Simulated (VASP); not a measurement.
# LuB2Rh3 (P6/mmm) in VASP: further runs, part 2 of 2

VASP 6.6.1. The steps go on from the part before.

### 3 Single point, LDA

File INCAR:

```
PREC     = Accurate       # precision mode
ENCUT    = 520            # plane-wave cutoff, eV
EDIFF    = 1E-6           # SCF threshold, eV
ISMEAR   = -1             # smearing method
SIGMA    = 0.15           # smearing width, eV
LREAL    = F              # projectors in reciprocal space
LASPH    = T              # aspherical terms in the spheres
NELM     = 60             # most SCF steps
ALGO     = Normal         # electronic algorithm
ISIF     = 2              # what is computed and relaxed
LWAVE    = F              # write WAVECAR
LCHARG   = F              # write CHGCAR
GGA      = CA             # functional
NBANDS   = 47             # bands
```

File KPOINTS:

```
Automatic mesh
0
Gamma
  5 5 7
```

File POSCAR:

```
LuB2Rh3
1.0
    5.4038140000      0.0000000000      0.0000000000
   -2.7019070000      4.6798410000      0.0000000000
    0.0000000000      0.0000000000      3.1188040000
Lu B Rh
1 2 3
Direct
    0.0000000000      0.0000000000      0.5000000000
    0.3333330000      0.6666670000      0.5000000000
    0.6666670000      0.3333330000      0.5000000000
    0.5000000000      0.5000000000      0.0000000000
    0.5000000000      0.0000000000      0.0000000000
    0.0000000000      0.5000000000      0.0000000000
```

Potentials or basis: VASP PAW PBE potentials, release 64 (Lu, B, Rh_pv).

Command:

```
$ cat potpaw_PBE.64/Lu/POTCAR potpaw_PBE.64/B/POTCAR potpaw_PBE.64/Rh_pv/POTCAR > POTCAR
$ mpirun -np 1 vasp_std > vasp.out
```

OUTCAR:

```text
PREC = Accurate
   ENCUT = 520
   EDIFF = 1E-6
   ISMEAR = -1
   LREAL = F
   LASPH = T
   NELM = 60
   ISIF = 2
   GGA = CA

 ion  position               nearest neighbor table
   1  0.000  0.000  0.500-   5 3.12   5 3.12   5 3.12   5 3.12   4 3.12   6 3.12   6 3.12   6 3.12
                             6 3.12   4 3.12   4 3.12   4 3.12
   2  0.333  0.667  0.500-   6 2.21   6 2.21   5 2.21   5 2.21   4 2.21   4 2.21
   3  0.667  0.333  0.500-   6 2.21   6 2.21   5 2.21   5 2.21   4 2.21   4 2.21
   4  0.500  0.500  0.000-   2 2.21   3 2.21   2 2.21   3 2.21   6 2.70   6 2.70   5 2.70   5 2.70
                             1 3.12   1 3.12   1 3.12   1 3.12
   5  0.500  0.000  0.000-   2 2.21   3 2.21   2 2.21   3 2.21   4 2.70   6 2.70   4 2.70   6 2.70
                             1 3.12   1 3.12   1 3.12   1 3.12
   6  0.000  0.500  0.000-   2 2.21   3 2.21   2 2.21   3 2.21   4 2.70   4 2.70   5 2.70   5 2.70
                             1 3.12   1 3.12   1 3.12   1 3.12

  LATTYP: Found a hexagonal cell.
 ALAT       =     5.4038140000
 C/A-ratio  =     0.5771486583

  Lattice vectors:

 A1 = (   5.4038140000,   0.0000000000,   0.0000000000)
 A2 = (  -2.7019070000,   4.6798410000,   0.0000000000)
 A3 = (   0.0000000000,   0.0000000000,   3.1188040000)

Analysis of symmetry for initial positions (statically):
=====================================================================
 Subroutine PRICEL returns:
 Original cell was already a primitive cell.

 Routine SETGRP: Setting up the symmetry group for a
 hexagonal supercell.

 Subroutine GETGRP returns: Found 24 space group operations
 (whereof 24 operations were pure point group operations)
 out of a pool of 24 trial point group operations.

The static configuration has the point symmetry D_6h.

Analysis of symmetry for dynamics (positions and initial velocities):
=====================================================================
[... 132 lines left out ...]
     AMIX     =   0.40;   BMIX     =  1.00
     AMIX_MAG =   1.60;   BMIX_MAG =  1.00
  volume/ion in A,a.u.               =      13.15        88.71
  Fermi-wavevector in a.u.,A,eV,Ry     =   1.616986  3.055660 35.574373  2.614643
  Thomas-Fermi vector in A             =   2.711484
   LORBIT       =      0    0 simple, 1 ext, 2 COOP (PROOUT), +10 PAW based schemes
   GGA     = CA    functional components
   LHFCALC =     F    Hartree Fock is set to
   AEXX    =    0.0000 exact exchange contribution
   IVDW    =     0    specifies the selected vdW correction
   LEPSILON=     F    determine dielectric tensor
   LRPA    =     F    only Hartree local field effects (RPA)
 non-spin polarized calculation
  energy-cutoff  :      520.00
  volume of cell :       78.87
 maximum number of plane-waves:      2139
   NGX = 21   NGY = 21   NGZ = 11

 number of electron      75.9999977 magnetization

 Free energy of the ion-electron system (eV)
  ---------------------------------------------------
  ext. energy  EPLUGINS =         0.00000000
  ---------------------------------------------------
  free energy    TOTEN  =       -50.33086694 eV

  energy without entropy =      -50.15918753  energy(sigma->0) =      -50.24502724

 E-fermi :   8.2407     XC(G=0): -13.2698

 val. band max:        8.2296703431   @ k =   0.0000   0.0000   0.2857
 cond. band min:       8.2870582478   @ k =   0.0000   0.0000   0.4286
 fundamental gap:      0.0573879047
 Fermi energy:         8.2407224457

 k-point     1 :       0.0000    0.0000    0.0000
  band No.  band energies     occupation
      1     -47.6566      2.00000
      2     -38.7537      2.00000
      3     -38.3512      2.00000
      4     -38.3512      2.00000
      5     -38.2819      2.00000
      6     -38.2179      2.00000
[... 989 lines left out ...]
     46      13.4214      0.00000
     47      14.1200      0.00000

------------------------ aborting loop because EDIFF is reached ----------------------------------------

  FORCE on cell =-STRESS in cart. coord.  units (eV):
  Direction    XX          YY          ZZ          XY          YZ          ZX
  --------------------------------------------------------------------------------------
  -------------------------------------------------------------------------------------
  Total       -6.0651156     -6.0651176     -5.7281573      0.0000000      0.0000000      0.0000000
  in kB     -123.2054987   -123.2055408   -116.3605980      0.0000000      0.0000000      0.0000000
  external PRESSURE =    -120.9238792 kB  Pullay stress =       0.0000000 kB

 VOLUME and BASIS-vectors are now :
 -----------------------------------------------------------------------------
  energy-cutoff  :      520.00
  volume of cell :       78.87
      direct lattice vectors                 reciprocal lattice vectors
     5.403814000  0.000000000  0.000000000     0.185054482  0.106841237  0.000000000
    -2.701907000  4.679841000  0.000000000     0.000000000  0.213682473  0.000000000
     0.000000000  0.000000000  3.118804000     0.000000000  0.000000000  0.320635731

 POSITION                                       TOTAL-FORCE (eV/Angst)
 -----------------------------------------------------------------------------------
      0.00000      0.00000      1.55940         0.000000      0.000000     -0.000000
     -0.00000      3.11990      1.55940        -0.000000     -0.000000      0.000000
      2.70191      1.55995      1.55940        -0.000000      0.000000     -0.000000
      1.35095      2.33992      0.00000         0.000000      0.000000     -0.000000
      2.70191      0.00000      0.00000         0.000000      0.000000     -0.000000
     -1.35095      2.33992      0.00000         0.000000      0.000000     -0.000000
 -----------------------------------------------------------------------------------
    total drift:                               -0.000000      0.000000     -0.000000

  FREE ENERGIE OF THE ION-ELECTRON SYSTEM (eV)
  ---------------------------------------------------
  free  energy   TOTEN  =       -50.3308669432 eV

  energy  without entropy=      -50.1591875282  energy(sigma->0) =      -50.24502724
```

OSZICAR:

```text
N       E                     dE             d eps       ncg     rms          rms(c)
DAV:   1     0.747786728940E+03    0.74779E+03   -0.39083E+04  2900   0.440E+03
DAV:   2     0.258299071840E+02   -0.72196E+03   -0.69236E+03  2345   0.869E+02
DAV:   3    -0.492170593766E+02   -0.75047E+02   -0.71123E+02  2315   0.171E+02
DAV:   4    -0.545738747143E+02   -0.53568E+01   -0.52922E+01  2938   0.400E+01
DAV:   5    -0.547610500915E+02   -0.18718E+00   -0.18682E+00  2669   0.561E+00    0.279E+01
DAV:   6    -0.517025354751E+02    0.30585E+01   -0.31983E+01  2078   0.344E+01    0.844E+00
DAV:   7    -0.504108218750E+02    0.12917E+01   -0.74425E+00  2720   0.457E+01    0.536E+00
DAV:   8    -0.503553792951E+02    0.55443E-01   -0.84655E-01  2722   0.825E+00    0.256E+00
DAV:   9    -0.503302919716E+02    0.25087E-01   -0.97289E-02  2833   0.206E+00    0.269E-01
DAV:  10    -0.503307308619E+02   -0.43889E-03   -0.54295E-03  2710   0.446E-01    0.160E-01
DAV:  11    -0.503308844284E+02   -0.15357E-03   -0.78354E-04  2945   0.356E-01    0.319E-02
DAV:  12    -0.503308693040E+02    0.15124E-04   -0.94770E-05  2989   0.190E-01    0.202E-02
DAV:  13    -0.503308671587E+02    0.21454E-05   -0.20694E-05  2951   0.638E-02    0.756E-03
DAV:  14    -0.503308669432E+02    0.21542E-06   -0.39774E-06  2083   0.132E-02
   1 F= -.50330867E+02 E0= -.50245027E+02  d E =-.171679E+00
```

It used 140 s of CPU time on 1 thread of AMD EPYC 7R13 Processor (Zen 3), with other jobs on the host.

What came out:

| Property | Result |
| --- | --- |
| Free energy | -50.3309 eV |
| Pressure | -12.1 GPa |
| Band gap on the k mesh | zero (band 38 reaches 8.53 eV, above the bottom of band 39 at 7.88 eV) |

Stress tensor (GPa, compression positive):
```
-12.32   0.00   0.00
  0.00 -12.32   0.00
  0.00   0.00 -11.64
```

Caveat: the PAW data sets were made with another functional, which shifts forces and pressure a little; spin-orbit coupling is left out, which moves the levels of the heavy elements.
